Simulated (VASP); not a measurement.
# What goes wrong when TePd is relaxed with a bad input, part 2 of 2

Aim: see how common mistakes in a VASP relaxation show up, on TePd. The starting structure is a measured crystal structure from the Crystallography Open Database.

VASP 6.6.1.

Results so far: reference 21.00 Å³ an atom; the cell held fixed (ISIF = 2) 21.17 Å³ an atom.

### Step 5. Relaxation with a k mesh far too coarse (continued)

Level of this step: PBEsol; plane waves and PAW (Te, Pd) (VASP).

Parts of OUTCAR (step 5):

```text
  Total        0.0200016      0.0200016      0.0034112      0.0000000     -0.0000000     -0.0000000
  in kB        0.3813144      0.3813144      0.0650315      0.0000000     -0.0000000     -0.0000000
  external PRESSURE =       0.2758867 kB  Pullay stress =       0.0000000 kB

 POSITION                                       TOTAL-FORCE (eV/Angst)
 -----------------------------------------------------------------------------------
      2.11542      1.22134      4.06601         0.000000     -0.000000      0.000000
     -0.00000      2.44268      1.35534        -0.000000      0.000000      0.000000
      0.00000     -0.00000      2.71067         0.000000      0.000000      0.000000
      0.00000      0.00000      0.00000         0.000000      0.000000      0.000000
 -----------------------------------------------------------------------------------
    total drift:                               -0.000000      0.000000     -0.000000

  FREE ENERGIE OF THE ION-ELECTRON SYSTEM (eV)
  ---------------------------------------------------
  free  energy   TOTEN  =       -20.2468868743 eV

  energy  without entropy=      -20.2157292917  energy(sigma->0) =      -20.23650101

[... 1 part as in an earlier step ...]

[... 3 further parts left out ...]
[key lines of the parts left out:]
E-fermi :   9.5144
```

With a k mesh far too coarse the cell ends at 21.010 Å³ an atom, +0.03 % from the reference, a by +1.7 % and c by -3.3 %.

### Step 6. Relaxation with too few electronic steps

A slip made on purpose: too few electronic steps. Against step 2 the input has NELM = 4 (also changed: NSW).

The input, INCAR:

```
SYSTEM = TePd
PREC = Accurate
ENCUT = 450
EDIFF = 1E-06
NELM = 4
ISMEAR = 1
SIGMA = 0.15
LREAL = .FALSE.
ALGO = Normal
GGA = PS
NBANDS = 22
LORBIT = 11
LWAVE = .FALSE.
LCHARG = .FALSE.
KPAR = 4
IBRION = 2
NSW = 30
ISIF = 3
EDIFFG = -0.01
```

The input, POSCAR:

```
TePd
1.0
    4.1521000000      0.0000000000      0.0000000000
   -2.0760500000      3.5958240791      0.0000000000
    0.0000000000      0.0000000000      5.6719000000
Te Pd
2 2
Direct
    0.6666666667      0.3333333333      0.7500000000
    0.3333333333      0.6666666667      0.2500000000
    0.0000000000      0.0000000000      0.5000000000
    0.0000000000      0.0000000000      0.0000000000
```

The input, KPOINTS:

```
Automatic mesh
0
Gamma
10 10 6
0 0 0
```

PAW data sets: Te and Pd (PBE family, release 64).

The run is started by

```
mpirun -np 4 vasp_std
```

The log of the run:

```text
[... set-up lines as in an earlier step ...]
 entering main loop
       N       E                     dE             d eps       ncg     rms          rms(c)
[... 4 cycles as in an earlier step ...]
 -----------------------------------------------------------------------------
|                                                                             |
|           W    W    AA    RRRRR   N    N  II  N    N   GGGG   !!!           |
|           W    W   A  A   R    R  NN   N  II  NN   N  G    G  !!!           |
|           W    W  A    A  R    R  N N  N  II  N N  N  G       !!!           |
|           W WW W  AAAAAA  RRRRR   N  N N  II  N  N N  G  GGG   !            |
|           WW  WW  A    A  R   R   N   NN  II  N   NN  G    G                |
|           W    W  A    A  R    R  N    N  II  N    N   GGGG   !!!           |
|                                                                             |
|     The electronic self-consistency was not achieved in the given           |
|     number of steps (NELM). The forces and other quantities evaluated       |
[...]
4 F= -.20472489E+02 E0= -.20471317E+02  d E =0.338477E+00
   5 F= -.20483200E+02 E0= -.20482024E+02  d E =0.327766E+00
   6 F= -.20499248E+02 E0= -.20498087E+02  d E =0.311717E+00
   7 F= -.20503338E+02 E0= -.20502203E+02  d E =0.307627E+00
   8 F= -.20503085E+02 E0= -.20501965E+02  d E =0.307881E+00
   9 F= -.20503095E+02 E0= -.20501974E+02  d E =0.307870E+00
  10 F= -.20503337E+02 E0= -.20502207E+02  d E =0.307628E+00
  11 F= -.20503317E+02 E0= -.20502184E+02  d E =0.307648E+00
  12 F= -.20503325E+02 E0= -.20502193E+02  d E =0.307640E+00
  13 F= -.20503336E+02 E0= -.20502205E+02  d E =0.307629E+00
  14 F= -.20503335E+02 E0= -.20502205E+02  d E =0.307630E+00
  15 F= -.20504824E+02 E0= -.20503746E+02  d E =-.148951E-02
  16 F= -.20505404E+02 E0= -.20504392E+02  d E =-.206945E-02
  17 F= -.20505435E+02 E0= -.20504416E+02  d E =-.210055E-02
  18 F= -.20505318E+02 E0= -.20504271E+02  d E =-.198308E-02
  19 F= -.20505442E+02 E0= -.20504418E+02  d E =-.210728E-02
  20 F= -.20505442E+02 E0= -.20504419E+02  d E =-.210720E-02
  21 F= -.20505438E+02 E0= -.20504411E+02  d E =0.370741E-05
 trial-energy change:    0.000004  1 .order   -0.000088   -0.000148   -0.000028
 step:   1.2225(harm=  1.2225)  dis= 0.00000  next Energy=   -20.505533 (dE=-0.909E-04)
 reached required accuracy - stopping structural energy minimisation
```

Wall time 3.9 min (4 MPI ranks of AMD EPYC 7R43, shared host); peak memory 0.81 GiB.

OUTCAR, selected parts (step 6):

```text
  Total       -0.0114415     -0.0114415     -0.0127624      0.0000000      0.0000000      0.0000000
  in kB       -0.2184421     -0.2184421     -0.2436613      0.0000000      0.0000000      0.0000000
  external PRESSURE =      -0.2268485 kB  Pullay stress =       0.0000000 kB

 POSITION                                       TOTAL-FORCE (eV/Angst)
 -----------------------------------------------------------------------------------
      2.07849      1.20002      4.20563         0.000000     -0.000000      0.000000
     -0.00000      2.40004      1.40188        -0.000000      0.000000      0.000000
      0.00000      0.00000      2.80376        -0.000000      0.000000      0.000000
      0.00000      0.00000     -0.00000        -0.000000      0.000000      0.000000
 -----------------------------------------------------------------------------------
    total drift:                               -0.000000      0.000000     -0.000000

  FREE ENERGIE OF THE ION-ELECTRON SYSTEM (eV)
  ---------------------------------------------------
  free  energy   TOTEN  =       -20.5054382674 eV

  energy  without entropy=      -20.5023562732  energy(sigma->0) =      -20.50441094

[... 2 parts as in an earlier step ...]

[... 2 further parts left out ...]
[key lines of the parts left out:]
E-fermi :   9.1841
```

Logs of long relaxations may skip ionic steps without a mark.

The search for the minimum reports success, but an electronic loop had used up its NELM cycles before it reached EDIFF, so the run counts as unconverged.

### Step 7. The runs compared

| run | ended | volume (Å³/atom) | change (%) | pressure left (GPa) | core minutes |
| --- | --- | --- | --- | --- | --- |
| reference | converged | 21.004 | - | 0.01 | 7.47 |
| a cutoff far too low | stopped by VASP | - | - | - | 0.68 |
| the cell held fixed (ISIF = 2) | converged | 21.171 | 0.79 | -0.87 | 2.6 |
| a k mesh far too coarse | converged | 21.01 | 0.03 | 0.03 | 1.16 |
| too few electronic steps | not converged | - | - | - | 15.7 |

Core minutes are wall time times ranks, summed over the relaxations behind a row (those for a bulk modulus apart), on shared hosts.

### Step 8. Results

- volume of the reference: 21.00 Å³/atom
- volume against the reference, the cell held fixed (ISIF = 2): +0.79 %
- volume against the reference, a k mesh far too coarse: +0.03 %
- run with a cutoff far too low: stopped by VASP
- run with too few electronic steps: not converged

What this shows: VASP stopped by itself in the run with a cutoff far too low. The run with too few electronic steps didn't converge. Finished, but with signs in the output that stand out against the reference: the cell held fixed (ISIF = 2), with the volume kept at the input's, +0.8 % from the reference, a by -0.2 % and c by +1.2 % (signs: a stress of up to 1.6 GPa); a k mesh far too coarse, with the volume changed by less than 0.1 %, a by +1.7 % and c by -3.3 % (signs: a large entropy term in the energy). Further runs on this material are not shown.

[Lines on the potential files, build, host, timing and source positions are cut from VASP's logs without a mark.]

[Logs are printed without paths, hosts, clocks, repeated set-up lines and the standing remarks that a program may print on its own settings, such as how far it seeks lower states.]

[Hosts, paths, dates, database ids (printed as entryN), source tags and the programs' standing remarks are cut or masked in the printed files.]
